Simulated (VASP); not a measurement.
# GeSb4Te7: cell size against the level of theory, part 5 of 5

Wanted: equilibrium cells of GeSb4Te7 at many levels, with their cost. LASPH is on for some levels and off for others; the table marks which. The start is a computed cell from the Materials Project.

VASP 6.6.1, plane waves and PAW; the level of theory is named at each step.

So far. Step 7 (Relaxation with r2SCAN + rVV10): It ends at 31.95 Å³/atom, -2.3 % from the start, with 0.04 GPa left. The conventional cell has a = 4.271 and c = 24.276 Å. Against plain r2SCAN, the dispersion term moves a by -0.3 % and c by -2.6 %. Step 8 (Relaxation with optB88-vdW): It ends at 32.60 Å³/atom, -0.3 % from the start, with 0.01 GPa left. The conventional cell has a = 4.333 and c = 24.066 Å.

## Step 9: Relaxation with RPBE

This step: RPBE; plane waves and PAW (Ge_d, Sb, Te) (VASP 6.6.1).

RPBE by itself binds more weakly than PBE and expands cells.

INCAR reads:

```
SYSTEM = GeSb4Te7
PREC = Accurate
ENCUT = 520
EDIFF = 1E-06
NELM = 100
ISMEAR = -1
SIGMA = 0.05
LREAL = .FALSE.
ALGO = Normal
GGA = RP
NBANDS = 50
LORBIT = 11
LWAVE = .FALSE.
LCHARG = .FALSE.
KPAR = 2
NCORE = 4
IBRION = 2
NSW = 60
ISIF = 3
EDIFFG = -0.01
```

POSCAR reads:

```
GeSb4Te7
1.0
    4.2893002584      0.0000000000      0.0000000000
   -2.1446501292      3.7146429882      0.0000000000
    0.0000000000      0.0000000000     24.6377784500
Ge Sb Te
1 4 7
Direct
    0.0000000000      0.0000000000      0.5000000000
    0.6666666700      0.3333333300      0.9188986200
    0.3333333300      0.6666666700      0.3497515000
    0.3333333300      0.6666666700      0.0811013800
    0.6666666700      0.3333333300      0.6502485000
    0.3333333300      0.6666666700      0.8497318700
    0.6666666700      0.3333333300      0.1502681300
    0.0000000000      0.0000000000      0.7189782900
    0.6666666700      0.3333333300      0.4313943000
    0.3333333300      0.6666666700      0.5686057000
    0.0000000000      0.0000000000      0.0000000000
    0.0000000000      0.0000000000      0.2810217100
```

KPOINTS reads:

```
Automatic mesh
0
Gamma
5 5 1
0 0 0
```

The projector-augmented-wave data sets are Ge_d, Sb and Te (PBE family, release 64).

The run is started by

```console
mpirun -np 8 vasp_std
```

The program printed:

```text
[... set-up lines as in an earlier step ...]
 entering main loop
       N       E                     dE             d eps       ncg     rms          rms(c)
DAV:   1     0.554406932646E+03    0.55441E+03   -0.27298E+04   526   0.150E+03
DAV:   2     0.452040798635E+02   -0.50920E+03   -0.48572E+03   548   0.307E+02
DAV:   3    -0.352143793493E+02   -0.80418E+02   -0.76346E+02   608   0.121E+02
DAV:   4    -0.404091246824E+02   -0.51947E+01   -0.50592E+01   596   0.336E+01
[...]
DAV:  14    -0.403356938120E+02   -0.30596E-04   -0.65053E-05   640   0.371E-02    0.175E-02
DAV:  15    -0.403357020422E+02   -0.82302E-05   -0.34803E-05   624   0.232E-02    0.105E-02
DAV:  16    -0.403357025824E+02   -0.54025E-06   -0.25759E-06   512   0.577E-03
   1 F= -.40335703E+02 E0= -.40335511E+02  d E =-.403357E+02
[... from here on, the cycles between the ionic steps are left out ...]
   2 F= -.40415049E+02 E0= -.40414924E+02  d E =-.793461E-01
   4 F= -.40439990E+02 E0= -.40439831E+02  d E =-.699220E-02
   7 F= -.40450688E+02 E0= -.40450482E+02  d E =-.525636E-02
  10 F= -.40491739E+02 E0= -.40491598E+02  d E =-.463079E-01
  13 F= -.40507198E+02 E0= -.40507017E+02  d E =-.133632E-01
  16 F= -.40513169E+02 E0= -.40512970E+02  d E =-.495510E-02
  19 F= -.40537216E+02 E0= -.40536973E+02  d E =-.465004E-02
  22 F= -.40551565E+02 E0= -.40551302E+02  d E =-.189991E-01
  25 F= -.40601059E+02 E0= -.40600914E+02  d E =-.494939E-01
  28 F= -.40606067E+02 E0= -.40605964E+02  d E =-.250194E-02
  31 F= -.40607779E+02 E0= -.40607681E+02  d E =-.410695E-03
  34 F= -.40607878E+02 E0= -.40607772E+02  d E =0.218029E-04
  37 F= -.40608346E+02 E0= -.40608245E+02  d E =-.367440E-03
  39 F= -.40608465E+02 E0= -.40608359E+02  d E =-.119058E-03
  40 F= -.40608543E+02 E0= -.40608435E+02  d E =-.784372E-04
 trial-energy change:   -0.000078  1 .order   -0.000073   -0.000093   -0.000052
 step:   1.2631(harm=  1.8380)  dis= 0.00294  next Energy=   -40.608558 (dE=-0.937E-04)
 reached required accuracy - stopping structural energy minimisation
```

Wall time 7.6 min (8 MPI ranks of AMD EPYC 7R43, shared host); peak memory 1.7 GiB.

From OUTCAR (step 9):

```text
  Total        0.0401442      0.0401442      0.0395194     -0.0000000     -0.0000000      0.0000000
  in kB        0.1377970      0.1377970      0.1356523     -0.0000000     -0.0000000      0.0000000
  external PRESSURE =       0.1370821 kB  Pullay stress =       0.0000000 kB

 POSITION                                       TOTAL-FORCE (eV/Angst)
 -----------------------------------------------------------------------------------
     -2.17302      3.76378     14.26741         0.000000     -0.000000      0.000000
      2.17302      1.25459     26.52484        -0.000000     -0.000000      0.005800
     -0.00000      2.50919     10.49629        -0.000000     -0.000000      0.009533
     -0.00000      2.50919      2.00998         0.000000      0.000000     -0.005800
      2.17302      1.25459     18.03853         0.000000      0.000000     -0.009533
     -0.00000      2.50919     24.81464         0.000000      0.000000     -0.003095
      2.17302      1.25459      3.72018        -0.000000     -0.000000      0.003095
     -0.00000     -0.00000     19.73116         0.000000      0.000000     -0.002336
      2.17302      1.25459     12.55192        -0.000000     -0.000000      0.006236
     -0.00000      2.50919     15.98290         0.000000      0.000000     -0.006236
     -2.17302      3.76378      0.00000         0.000000      0.000000      0.000000
     -0.00000     -0.00000      8.80366        -0.000000     -0.000000      0.002336
 -----------------------------------------------------------------------------------
    total drift:                                0.000000      0.000000     -0.000000

  FREE ENERGIE OF THE ION-ELECTRON SYSTEM (eV)
  ---------------------------------------------------
  free  energy   TOTEN  =       -40.6085430250 eV

  energy  without entropy=      -40.6083279064  energy(sigma->0) =      -40.60843547

[... 2 parts as in an earlier step ...]

[... 2 further parts left out ...]
[key lines of the parts left out:]
E-fermi :   4.2749
```

The bonds form layers, held to each other by dispersion, which RPBE lacks, so the spacing between them is unreliable.

It ends at 38.90 Å³/atom, +18.9 % from the start, with 0.01 GPa left. The conventional cell has a = 4.346 and c = 28.535 Å.

## Step 10: The cells as a table

This step: relaxed cells at several levels; plane waves and PAW (VASP 6.6.1).

Derived from the runs above.

Lengths are those of the conventional cell; cost is the wall time of each run, as given at its step, times its ranks, without the set-up around it; LASPH differs between rows, which moves results and costs too. Results by level, by row:

```
         level  volume (Å³/atom)  change from the start (%)  a (Å)  c (Å)  cost (core minutes)  LASPH
           LDA             29.98                       -8.4   4.24  23.11                 49.6    off
        PBEsol             30.59                       -6.5  4.257  23.39                 55.6    off
           PBE              33.2                        1.5  4.314  24.72                 24.3    off
        r2SCAN                33                        0.9  4.284  24.92                  117     on
  PBE + D3(BJ)             30.59                       -6.5  4.259  23.37                 63.3    off
r2SCAN + rVV10             31.95                       -2.3  4.271  24.28                  199     on
    optB88-vdW              32.6                       -0.3  4.333  24.07                  188     on
          RPBE              38.9                       18.9  4.346  28.54                 60.4    off
```

## Step 11: Outcome

| Item | Value |
| --- | --- |
| volume, LDA | 29.98 Å³/atom |
| volume, PBEsol | 30.59 Å³/atom |
| volume, PBE | 33.20 Å³/atom |
| volume, r2SCAN | 33.00 Å³/atom |
| volume, PBE + D3(BJ) | 30.59 Å³/atom |
| volume, r2SCAN + rVV10 | 31.95 Å³/atom |
| volume, optB88-vdW | 32.60 Å³/atom |
| volume, RPBE | 38.90 Å³/atom |

What this shows: For GeSb4Te7 the levels give volumes between 29.98 Å³/atom (LDA) and 38.90 Å³/atom (RPBE), a spread of 29.8 %, while the cost of the finished runs spans a factor of 8.2. The costs hold the number of ionic steps as well as the price of the functional. Adding D3(BJ) to PBE changes the volume by -7.8 % (a by -1.3 % and c by -5.5 %). Adding rVV10 to r2SCAN changes the volume by -3.2 % (a by -0.3 % and c by -2.6 %). The bonds form layers, and the correction acts mostly on one axis: the spacing that dispersion holds. Within 0.02 Å all end in space group P-3m1; the runs can't lower the symmetry of the start. LASPH is on for some levels and off for others, so differences between them are not the functional's alone. Each is a single relaxation on the plane waves of the start cell, so larger changes of volume carry a basis-set error that was not tested here. Zero-point and thermal expansion are not included.

[Lines on the potential files, build, host, timing and source positions are cut from VASP's logs without a mark.]

[Logs are printed without paths, hosts, clocks, repeated set-up lines and the standing remarks that a program may print on its own settings, such as how far it seeks lower states.]

[Hosts, paths, dates, database ids (printed as entryN), source tags and the programs' standing remarks are cut or masked in the printed files.]

[A measured line is paired with the nearest computed mode of its activity, which favours agreement.]

[In band tables of VASP the shares of atoms and orbitals are scaled to a sum of 1 inside the atoms' spheres.]
